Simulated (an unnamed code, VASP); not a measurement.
**MoS2 in two plane-wave programs**

One calculation is typed for both programs; each brings its own data sets and cutoff. How far apart do they land? Other levels of theory on this material are compared in a session of their own.

Method: plane waves, with VASP 6.6.1 beside it; single point at r2SCAN with rVV10, in the unnamed code.

The database entry behind the starting cell has ideal inner coordinates that were not refined, so it need not match the best structure at ambient conditions.

## Step 1: Set-up

Symmetry: R-3m, No. 166, trigonal system. The conventional cell has a = 3.077 Å, b = 3.077 Å, c = 17.469 Å, α = 90.00°, β = 90.00°, γ = 120.00°. Nearest to Mo lie 6 S at 2.40 Å. Nearest to S lie 3 Mo at 2.40 Å. Farther neighbours and most contacts between anions are not listed.

As a file:

```cif
data_structure
_symmetry_space_group_name_H-M 'P 1'
_symmetry_Int_Tables_number 1
_cell_length_a 6.0880
_cell_length_b 6.0880
_cell_length_c 6.0880
_cell_angle_alpha 29.280
_cell_angle_beta 29.280
_cell_angle_gamma 29.280
_cell_volume 47.76
loop_
_atom_site_label
_atom_site_type_symbol
_atom_site_fract_x
_atom_site_fract_y
_atom_site_fract_z
_atom_site_occupancy
Mo1 Mo 0.00000 0.00000 0.00000 1
S2 S 0.75888 0.75888 0.75888 1
S3 S 0.24112 0.24112 0.24112 1
```

## Step 2: VASP: single point, r2SCAN with rVV10

With cell and atoms fixed, the geometry can't cause a difference; cores, projectors, grids and the points listed under the comparison can.

Lines of VASP's logs that name or quote its potential files are left out.

The input, INCAR:

```
SYSTEM = MoS2
PREC = Accurate
ENCUT = 450
EDIFF = 1E-06
NELM = 100
ISMEAR = 0
SIGMA = 0.02
LREAL = .FALSE.
ALGO = Normal
METAGGA = R2SCAN
LUSE_VDW = .TRUE.
IVDW_NL = 2
BPARAM = 11.95
CPARAM = 0.0093
LASPH = .TRUE.
NBANDS = 19
LORBIT = 11
LWAVE = .FALSE.
LCHARG = .FALSE.
KPAR = 4
```

The input, POSCAR:

```
MoS2
1.0
    1.5386835631      0.8883593650      5.8229421375
   -1.5386835631      0.8883593650      5.8229421375
    0.0000000000     -1.7767187300      5.8229421375
Mo S
1 2
Direct
    0.0000000000      0.0000000000      0.0000000000
    0.7588825991      0.7588825991      0.7588825991
    0.2411174009      0.2411174009      0.2411174009
```

The input, KPOINTS:

```
Automatic mesh
0
Gamma
9 9 9
0 0 0
```

PAW data sets: Mo_sv and S (PBE family, release 64).

The run is started by

```console
> mpirun -np 4 vasp_std
```

Numbers of over 12 decimals in the logs are rounded to 6 here.

What it wrote:

```text
[banner, memory and clock lines left out]
running    4 mpi-ranks, on    1 nodes
 distrk:  each k-point on    1 cores,    4 groups
 distr:  one band on    1 cores,    1 groups

 POSCAR found type information on POSCAR MoS
 POSCAR found :  2 types and       3 ions
|                                                                             |
|               ----> ADVICE to this user running VASP <----                  |
|                                                                             |
|     You have switched on vdW-DFT.                                           |
|     This routine was written and supplied by Jiri Klimes. We recommend      |
|     that you carefully read and cite the following publications:            |
|       J. Klimes, D.R. Bowler, A. Michelides                                 |
|          J. Phys.: Cond Matt. 22 022201 (2010)                              |
|       J. Klimes, D.R. Bowler, A. Michelides                                 |
|          Phys. Rev. B. 83, 195131 (2011)                                    |
|     and references therein.                                                 |
|                                                                             |

|                                                                             |
|               ----> ADVICE to this user running VASP <----                  |
|                                                                             |
|     You enforced a specific xc type in the INCAR file but a different       |
|     [... a line on the potential file left out ...]
|     I HOPE YOU KNOW WHAT YOU ARE DOING!                                     |
|                                                                             |

 LDA part: xc-table for (None), standard interpolation
 POSCAR, INCAR and KPOINTS ok, starting setup
 FFT: planning ... GRIDC
 FFT: planning ... GRID_SOFT
 FFT: planning ... GRID
 WAVECAR not read
 entering main loop
       N       E                     dE             d eps       ncg     rms          rms(c)
Total rVV10 correction in eV:      0.4080830    26.9334324
Total rVV10 correction in eV:      0.4080830    26.9334324
Total rVV10 correction in eV:      0.4080830    26.9334324
Total rVV10 correction in eV:      0.4080830    26.9334324
DAV:   1     0.141198741909E+03    0.14120E+03   -0.13065E+04  3238   0.120E+03
DAV:   2    -0.465082328250E+02   -0.18771E+03   -0.18343E+03  4024   0.323E+02
DAV:   3    -0.531131734869E+02   -0.66049E+01   -0.65163E+01  3921   0.560E+01
DAV:   4    -0.531838156974E+02   -0.70642E-01   -0.70569E-01  3953   0.609E+00
DAV:   5    -0.531846553518E+02   -0.83965E-03   -0.83958E-03  3876   0.645E-01    0.285E+01
Total rVV10 correction in eV:      0.4044718    26.9334323
Total rVV10 correction in eV:      0.4044718    26.9334323
Total rVV10 correction in eV:      0.4044718    26.9334323
Total rVV10 correction in eV:      0.4044718    26.9334323
DAV:   6    -0.438107366141E+02    0.93739E+01   -0.13050E+01  3415   0.270E+01    0.999E+00
Total rVV10 correction in eV:      0.4055792    26.9334322
Total rVV10 correction in eV:      0.4055792    26.9334322
Total rVV10 correction in eV:      0.4055792    26.9334322
Total rVV10 correction in eV:      0.4055792    26.9334322
DAV:   7    -0.436251627829E+02    0.18557E+00   -0.44099E+00  3349   0.115E+01    0.580E+00
Total rVV10 correction in eV:      0.4084141    26.9334323
Total rVV10 correction in eV:      0.4084141    26.9334323
Total rVV10 correction in eV:      0.4084141    26.9334323
Total rVV10 correction in eV:      0.4084141    26.9334323
DAV:   8    -0.435259032583E+02    0.99260E-01   -0.10114E+00  3556   0.544E+00    0.290E+00
Total rVV10 correction in eV:      0.4111481    26.9334322
Total rVV10 correction in eV:      0.4111481    26.9334322
Total rVV10 correction in eV:      0.4111481    26.9334322
Total rVV10 correction in eV:      0.4111481    26.9334322
DAV:   9    -0.435284309183E+02   -0.25277E-02   -0.77617E-02  3578   0.186E+00    0.443E-01
Total rVV10 correction in eV:      0.4112472    26.9334322
Total rVV10 correction in eV:      0.4112472    26.9334322
Total rVV10 correction in eV:      0.4112472    26.9334322
Total rVV10 correction in eV:      0.4112472    26.9334322
DAV:  10    -0.435277617244E+02    0.66919E-03   -0.68108E-03  3560   0.597E-01    0.210E-01
Total rVV10 correction in eV:      0.4115099    26.9334322
Total rVV10 correction in eV:      0.4115099    26.9334322
Total rVV10 correction in eV:      0.4115099    26.9334322
Total rVV10 correction in eV:      0.4115099    26.9334322
DAV:  11    -0.435277869747E+02   -0.25250E-04   -0.67737E-04  3689   0.165E-01    0.843E-02
Total rVV10 correction in eV:      0.4115558    26.9334322
Total rVV10 correction in eV:      0.4115558    26.9334322
Total rVV10 correction in eV:      0.4115558    26.9334322
Total rVV10 correction in eV:      0.4115558    26.9334322
DAV:  12    -0.435277951109E+02   -0.81362E-05   -0.88624E-05  3593   0.641E-02    0.386E-02
Total rVV10 correction in eV:      0.4117278    26.9334322
Total rVV10 correction in eV:      0.4117278    26.9334322
Total rVV10 correction in eV:      0.4117278    26.9334322
Total rVV10 correction in eV:      0.4117278    26.9334322
DAV:  13    -0.435278090979E+02   -0.13987E-04   -0.27164E-05  3500   0.475E-02    0.572E-03
Total rVV10 correction in eV:      0.4117274    26.9334322
Total rVV10 correction in eV:      0.4117274    26.9334322
Total rVV10 correction in eV:      0.4117274    26.9334322
Total rVV10 correction in eV:      0.4117274    26.9334322
DAV:  14    -0.435278088962E+02    0.20176E-06   -0.31026E-06  3015   0.112E-02
Total rVV10 correction in eV:      0.4117413    26.9334322
Total rVV10 correction in eV:      0.4117413    26.9334322
Total rVV10 correction in eV:      0.4117413    26.9334322
Total rVV10 correction in eV:      0.4117413    26.9334322
Total rVV10 correction in eV:      0.4117378    26.9334322
Total rVV10 correction in eV:      0.4117378    26.9334322
Total rVV10 correction in eV:      0.4117378    26.9334322
Total rVV10 correction in eV:      0.4117378    26.9334322
   1 F= -.43527809E+02 E0= -.43527695E+02  d E =-.227238E-03
```

From OUTCAR (step 2):

```text
ion  position               nearest neighbor table
   1  0.000  0.000  0.000-   2 2.40   3 2.40   2 2.40   2 2.40   3 2.40   3 2.40
   2  0.759  0.759  0.759-   1 2.40   1 2.40   1 2.40
   3  0.241  0.241  0.241-   1 2.40   1 2.40   1 2.40

  LATTYP: Found a trigonal (rhomboedric) cell.
 ALAT       =     6.0879704833
 COS(alpha) =     0.8722433412

 Subroutine GETGRP returns: Found 12 space group operations
 (whereof 12 operations were pure point group operations)

The static configuration has the point symmetry D_3d.

 Found     85 irreducible k-points:

   k-points           NKPTS =     85   k-points in BZ     NKDIM =     85   number of bands    NBANDS=     19

   dimension x,y,z NGX =    42 NGY =   42 NGZ =   42
   dimension x,y,z NGXF=    84 NGYF=   84 NGZF=   84

   ENCUT  =  450.0 eV  33.07 Ry    5.75 a.u.  10.53 10.53 10.53*2*pi/ulx,y,z

   NELECT =      26.0000    total number of electrons

 k-points in reciprocal lattice and weights: Automatic mesh
   0.00000000  0.00000000  0.00000000       0.001
   0.11111111 -0.00000000  0.00000000       0.008
   0.22222222  0.00000000  0.00000000       0.008
   0.33333333  0.00000000  0.00000000       0.008
   0.44444444  0.00000000  0.00000000       0.008
   0.11111111  0.11111111  0.00000000       0.008
   0.22222222  0.11111111  0.00000000       0.016
   0.33333333  0.11111111  0.00000000       0.016
   0.44444444  0.11111111 -0.00000000       0.016
[...]
0.44444444  0.44444444  0.44444444       0.003
  -0.44444444  0.44444444  0.44444444       0.008

 average (electrostatic) potential at core
       1 -78.3761       2 -86.0235       3 -86.0235

 E-fermi :   9.1227

 k-point     1 :       0.0000    0.0000    0.0000
  band No.  band energies     occupation
    ...
      9       5.2721      2.00000
     10       7.2775      2.00000
     11       7.7637      2.00000
     12       8.3453      2.00000
     13       8.3453      2.00000
     14       9.3416      0.00000
     15       9.3416      0.00000
     16      12.5489      0.00000
     17      12.5489      0.00000
     18      16.1206      0.00000
    ...

 k-point     2 :       0.1111   -0.0000    0.0000
  band No.  band energies     occupation
    ...
      9       5.3805      2.00000
     10       7.1567      2.00000
     11       7.3418      2.00000
     12       7.7616      2.00000
     13       8.0151      2.00000
     14       9.4186      0.00000
     15       9.8986      0.00000
     16      12.1390      0.00000
     17      12.4140      0.00000
     18      16.9976      0.00000
    ...

 k-point     3 :       0.2222    0.0000    0.0000
  band No.  band energies     occupation
    ...
      9       5.2666      2.00000
     10       5.4320      2.00000
     11       7.0958      2.00000
     12       7.3479      2.00000
     13       7.3582      2.00000
     14       9.6802      0.00000
     15      10.3543      0.00000
     16      12.3010      0.00000
     17      12.4321      0.00000
     18      16.8148      0.00000
    ...

  Total        2.8776134      2.8776134      1.9176283      0.0000000     -0.0000000      0.0000000
  in kB       96.5408914     96.5408904     64.3344035      0.0000000     -0.0000000      0.0000000
  external PRESSURE =      85.8053951 kB  Pullay stress =       0.0000000 kB

  energy-cutoff  :      450.00
  volume of cell :       47.76
      direct lattice vectors                 reciprocal lattice vectors
     1.538683563  0.888359365  5.822942138     0.324953104  0.187611763  0.057244830
    -1.538683563  0.888359365  5.822942138    -0.324953104  0.187611763  0.057244830
     0.000000000 -1.776718730  5.822942138     0.000000000 -0.375223526  0.057244830

 POSITION                                       TOTAL-FORCE (eV/Angst)
 -----------------------------------------------------------------------------------
      0.00000      0.00000      0.00000         0.000000      0.000000     -0.000000
      0.00000      0.00000     13.25679         0.000000      0.000000     -0.095117
      0.00000      0.00000      4.21204         0.000000      0.000000      0.095117
 -----------------------------------------------------------------------------------
    total drift:                                0.000000      0.000000     -0.000000

  FREE ENERGIE OF THE ION-ELECTRON SYSTEM (eV)
  ---------------------------------------------------
  free  energy   TOTEN  =       -43.5278088962 eV

  energy  without entropy=      -43.5275816584  energy(sigma->0) =      -43.52769528

 total charge
# of ion       s       p       d       tot
------------------------------------------
    1        2.293   6.234   3.958  12.485
    2        1.365   2.347   0.000   3.712
    3        1.365   2.347   0.000   3.712
--------------------------------------------------
tot          5.023  10.927   3.958  19.908

[... 3 further parts left out ...]
```

The run ends at a pressure of 8.58 GPa, with forces up to 0.095 eV/Å.

[end of part 1 of 2]

[Lines on the potential files, build, host, timing and source positions are cut from VASP's logs without a mark.]

[Logs are printed without paths, hosts, clocks, repeated set-up lines and the standing remarks that a program may print on its own settings, such as how far it seeks lower states.]

[Hosts, paths, dates, database ids (printed as entryN), source tags and the programs' standing remarks are cut or masked in the printed files.]
